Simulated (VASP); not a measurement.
# SrAl2H2 (P-3m1) in VASP: notebook

The runs below take SrAl2H2 through single point, with PBEsol.

All numbers are computed with VASP 6.6.1; they aren't measurements. Logs are shortened: lines on timing, memory, paths and dates and some standing lists are left out, and cuts for length are marked.

**1. The cell of the first run**

The structure is trigonal, space group P-3m1 (No. 164). The conventional cell has a = 4.525 Å, b = 4.525 Å, c = 4.344 Å, α = 90.00°, β = 90.00°, γ = 120.00°. Sr (site symmetry -3m) has 6 H at 2.65 Å and 12 Al at 3.29 to 3.51 Å within 3.6 Å. Within 2.1 Å of Al (site symmetry 3m) lie 1 H at 1.57 Å. H (site symmetry 3m) has 1 Al at 1.57 Å within 2.1 Å.

**2. Single point, PBEsol (strain +0.000 along x and y, -0.080 along z)**

Input file INCAR:

```
SYSTEM = SrAl2H2
  PREC = Accurate
  ENCUT = 520
  EDIFF = 1E-7
  ISMEAR = 0
  SIGMA = 0.15
  LREAL = .FALSE.
  LASPH = .TRUE.
  NELM = 80
  ALGO = Normal
  ISIF = 2
  LWAVE = .FALSE.
  LCHARG = .TRUE.
  GGA = PS
  LELF = .TRUE.
  LVHAR = .TRUE.
  NBANDS = 17
```

Input file KPOINTS:

```
Automatic mesh
0
G
  12 12 10
  0 0 0
```

Input file POSCAR:

```
SrAl2H2
1.0
    4.5252979390      0.0000000000      0.0000000000
   -2.2626489695      3.9190229748      0.0000000000
    0.0000000000      0.0000000000      4.3436880000
Sr Al H
1 2 2
Direct
    0.0000000000      0.0000000000      0.0000000000
    0.3333333333      0.6666666667      0.4589000000
    0.6666666667      0.3333333333      0.5411000000
    0.3333333333      0.6666666667      0.0976000000
    0.6666666667      0.3333333333      0.9024000000
```

Potentials or basis: VASP PAW PBE potentials, release 64 (Sr_sv, Al, H).

On the command line:

```console
$ cat potpaw_PBE.64/Sr_sv/POTCAR potpaw_PBE.64/Al/POTCAR potpaw_PBE.64/H/POTCAR > POTCAR
$ mpirun -np 1 vasp_std > vasp.out
```

OUTCAR:

```text
SYSTEM = SrAl2H2
   PREC = Accurate
   ENCUT = 520
   EDIFF = 1E-7
   ISMEAR = 0
   LREAL = .FALSE.
   LASPH = .TRUE.
   NELM = 80
   ISIF = 2
   GGA = PS

 ion  position               nearest neighbor table
   1  0.000  0.000  0.000-   4 2.65   5 2.65   4 2.65   5 2.65   5 2.65   4 2.65   2 3.29   3 3.29
                             2 3.29   3 3.29   2 3.29   3 3.29   3 3.51   2 3.51   2 3.51   3 3.51
   2  0.333  0.667  0.459-   4 1.57   3 2.64   3 2.64   3 2.64   1 3.29   1 3.29   1 3.29   1 3.51
                             1 3.51   1 3.51
   3  0.667  0.333  0.541-   5 1.57   2 2.64   2 2.64   2 2.64   1 3.29   1 3.29   1 3.29   1 3.51
                             1 3.51   1 3.51
   4  0.333  0.667  0.098-   2 1.57   1 2.65   1 2.65   1 2.65
   5  0.667  0.333  0.902-   3 1.57   1 2.65   1 2.65   1 2.65

  LATTYP: Found a hexagonal cell.
 ALAT       =     4.5252979390
 C/A-ratio  =     0.9598678493

  Lattice vectors:

 A1 = (   4.5252979390,   0.0000000000,   0.0000000000)
 A2 = (  -2.2626489695,   3.9190229748,   0.0000000000)
 A3 = (   0.0000000000,   0.0000000000,   4.3436880000)

Analysis of symmetry for initial positions (statically):
=====================================================================
 Subroutine PRICEL returns:
 Original cell was already a primitive cell.

 Routine SETGRP: Setting up the symmetry group for a
 hexagonal supercell.

 Subroutine GETGRP returns: Found 12 space group operations
 (whereof 12 operations were pure point group operations)
 out of a pool of 24 trial point group operations.

The static configuration has the point symmetry D_3d.

Analysis of symmetry for dynamics (positions and initial velocities):
=====================================================================
 Subroutine PRICEL returns:
 Original cell was already a primitive cell.

 Routine SETGRP: Setting up the symmetry group for a
 hexagonal supercell.

 Subroutine GETGRP returns: Found 12 space group operations
 (whereof 12 operations were pure point group operations)
 out of a pool of 24 trial point group operations.

The dynamic configuration has the point symmetry D_3d.

 Subroutine INISYM returns: Found 12 space group operations
 (whereof 12 operations are pure point group operations),
 and found     1 'primitive' translations

[... 101 lines left out ...]
   LREAL  =      F    real-space projection
   EDIFFG = 0.1E-05   stopping-criterion for IOM
   NSW    =      0    number of steps for IOM
   IBRION =     -1    ionic relax: 0-MD 1-quasi-New 2-CG
   NFREE  =      0    steps in history (QN), initial steepest desc. (CG)
   ISIF   =      2    stress and relaxation
   ISYM   =      2    0-nonsym 1-usesym 2-fastsym
   POTIM  = 0.5000    time-step for ionic-motion
   TEBEG  =    0.0;   TEEND  =   0.0 temperature during run
   PSTRESS=    0.0 pullay stress
   NELECT =      18.0000    total number of electrons
   NUPDOWN=      -1.0000    fix difference up-down
   EMIN   =  10.00;   EMAX   =-10.00  energy-range for DOS
   EFERMI =   0.00;   METHOD = LEGACY
   ISMEAR =     0;   SIGMA  =   0.15  broadening in eV -4-tet -1-fermi 0-gaus
   EFERMI_NEDOS =   21; number of points for ismear=-14 and -15
   IALGO  =     38    algorithm
   IMIX   =      4    mixing-type and parameters
     AMIX     =   0.40;   BMIX     =  1.00
     AMIX_MAG =   1.60;   BMIX_MAG =  1.00
  volume/ion in A,a.u.               =      15.41       103.97
  Fermi-wavevector in a.u.,A,eV,Ry     =   1.008334  1.905475 13.833556  1.016738
  Thomas-Fermi vector in A             =   2.141195
   LORBIT       =      0    0 simple, 1 ext, 2 COOP (PROOUT), +10 PAW based schemes
   GGA     = PS    functional components
   LHFCALC =     F    Hartree Fock is set to
   AEXX    =    0.0000 exact exchange contribution
   IVDW    =     0    specifies the selected vdW correction
   LEPSILON=     F    determine dielectric tensor
   LRPA    =     F    only Hartree local field effects (RPA)
 non-spin polarized calculation
 Gauss-broadening in eV      SIGMA  =   0.15
  energy-cutoff  :      520.00
  volume of cell :       77.03
 maximum number of plane-waves:      2123
 NGX is ok and might be reduce to    36
   NGX = 17   NGY = 17   NGZ = 17

 number of electron      17.9999999 magnetization

 Free energy of the ion-electron system (eV)
  ---------------------------------------------------
  ext. energy  EPLUGINS =         0.00000000
  ---------------------------------------------------
  free energy    TOTEN  =       -17.93372575 eV

  energy without entropy =      -17.93171941  energy(sigma->0) =      -17.93272258

 E-fermi :   4.4908     XC(G=0):  -9.5122

 val. band max:        4.4480372531   @ k =   0.0833   0.0000   0.5000
 cond. band min:       4.5036483124   @ k =   0.3333  -0.0000   0.1000
 fundamental gap:      0.0556110592
 Fermi energy:         4.4908152925

 k-point     1 :       0.0000    0.0000    0.0000
  band No.  band energies     occupation
      1     -30.8730      2.00000
      2     -12.9275      2.00000
      3     -12.9275      2.00000
      4     -12.9209      2.00000
      5      -4.6213      2.00000
      6       0.0656      2.00000
[... 457 lines left out ...]
      4     -12.9289      2.00000
      5      -4.2514      2.00000
      6      -0.4821      2.00000
[... 9 lines left out ...]
     16       9.6258      0.00000
     17       9.8008      0.00000

 [... further k-points ...]

------------------------ aborting loop because EDIFF is reached ----------------------------------------

  FORCE on cell =-STRESS in cart. coord.  units (eV):
  Direction    XX          YY          ZZ          XY          YZ          ZX
  --------------------------------------------------------------------------------------
  -------------------------------------------------------------------------------------
  Total        0.0344739      0.0344739      5.8784206      0.0000000     -0.0000000      0.0000000
  in kB        0.7169966      0.7169966    122.2609115      0.0000000     -0.0000000      0.0000000
  external PRESSURE =      41.2316349 kB  Pullay stress =       0.0000000 kB

 VOLUME and BASIS-vectors are now :
 -----------------------------------------------------------------------------
  energy-cutoff  :      520.00
  volume of cell :       77.03
      direct lattice vectors                 reciprocal lattice vectors
     4.525297939  0.000000000  0.000000000     0.220979925  0.127582819  0.000000000
    -2.262648969  3.919022975  0.000000000     0.000000000  0.255165639  0.000000000
     0.000000000  0.000000000  4.343688000     0.000000000  0.000000000  0.230219113

 POSITION                                       TOTAL-FORCE (eV/Angst)
 -----------------------------------------------------------------------------------
      0.00000      0.00000      0.00000         0.000000      0.000000      0.000000
     -0.00000      2.61268      1.99332        -0.000000      0.000000      1.374364
      2.26265      1.30634      2.35037        -0.000000      0.000000     -1.374364
     -0.00000      2.61268      0.42394         0.000000      0.000000     -1.483949
      2.26265      1.30634      3.91974         0.000000      0.000000      1.483949
 -----------------------------------------------------------------------------------
    total drift:                               -0.000000      0.000000     -0.000000

  FREE ENERGIE OF THE ION-ELECTRON SYSTEM (eV)
  ---------------------------------------------------
  free  energy   TOTEN  =       -17.9337257548 eV

  energy  without entropy=      -17.9317194126  energy(sigma->0) =      -17.93272258
```

OSZICAR:

```text
N       E                     dE             d eps       ncg     rms          rms(c)
DAV:   1     0.453223017512E+02    0.45322E+02   -0.78356E+03  5508   0.930E+02
DAV:   2    -0.157783810575E+02   -0.61101E+02   -0.58783E+02  7200   0.164E+02
DAV:   3    -0.186372500412E+02   -0.28589E+01   -0.28464E+01  8800   0.294E+01
[... 10 lines left out ...]
DAV:  14    -0.179337216987E+02    0.24036E-04   -0.12703E-04  7382   0.701E-02    0.159E-01
DAV:  15    -0.179337253576E+02   -0.36590E-05   -0.15073E-05  7799   0.239E-02    0.306E-02
DAV:  16    -0.179337255355E+02   -0.17789E-06   -0.50404E-07  7595   0.449E-03    0.116E-02
DAV:  17    -0.179337256604E+02   -0.12492E-06   -0.87101E-08  3450   0.184E-03    0.442E-03
DAV:  18    -0.179337258057E+02   -0.14530E-06   -0.67460E-08  4157   0.164E-03    0.398E-03
DAV:  19    -0.179337257548E+02    0.50955E-07   -0.19511E-08  2946   0.788E-04
   1 F= -.17933726E+02 E0= -.17932723E+02  d E =-.200634E-02
```

stdout:

```text
POSCAR found type information on POSCAR SrAlH
 POSCAR found :  3 types and       5 ions
 scaLAPACK will be used
 -----------------------------------------------------------------------------
|                                                                             |
|                                                                             |
|     You enforced a specific xc type in the INCAR file but a different       |
|     I HOPE YOU KNOW WHAT YOU ARE DOING!                                     |
|                                                                             |
 -----------------------------------------------------------------------------

 LDA part: xc-table for (Slater+PW92), standard interpolation
 POSCAR, INCAR and KPOINTS ok, starting setup
 FFT: planning ... GRIDC
 FFT: planning ... GRID_SOFT
 FFT: planning ... GRID
 WAVECAR not read
 entering main loop
```

It took 2.7 min on 1 thread of Intel Xeon Platinum 8488C (Sapphire Rapids), shared host; peak memory 0.36 GiB.

What came out:

```
Free energy            : -17.9337 eV
Pressure               : 4.1 GPa
Largest force          : 1.484 eV/Å
Band gap on the k mesh : zero (bands 9 and 10 overlap by 0.49 eV)
```

Forces in eV/Å, atoms in the order of the input:
```
Sr   0.000  0.000  0.000
Al   0.000  0.000  1.374
Al   0.000  0.000 -1.374
H    0.000  0.000 -1.484
H    0.000  0.000  1.484
```

Stress tensor (GPa, compression positive):
```
 0.07  0.00  0.00
 0.00  0.07  0.00
 0.00  0.00 12.23
```

Caveat: the cell differs from its parent crystal (strain +0.000 along x and y, -0.080 along z); the stress differs along the axes, from 0 to 12 GPa; the PAW data sets were made with another functional, which shifts forces and pressure a little.

(Part 1 of 2 ends here.)

The gap in the log of VASP goes by the Fermi energy; the results here count the filled bands.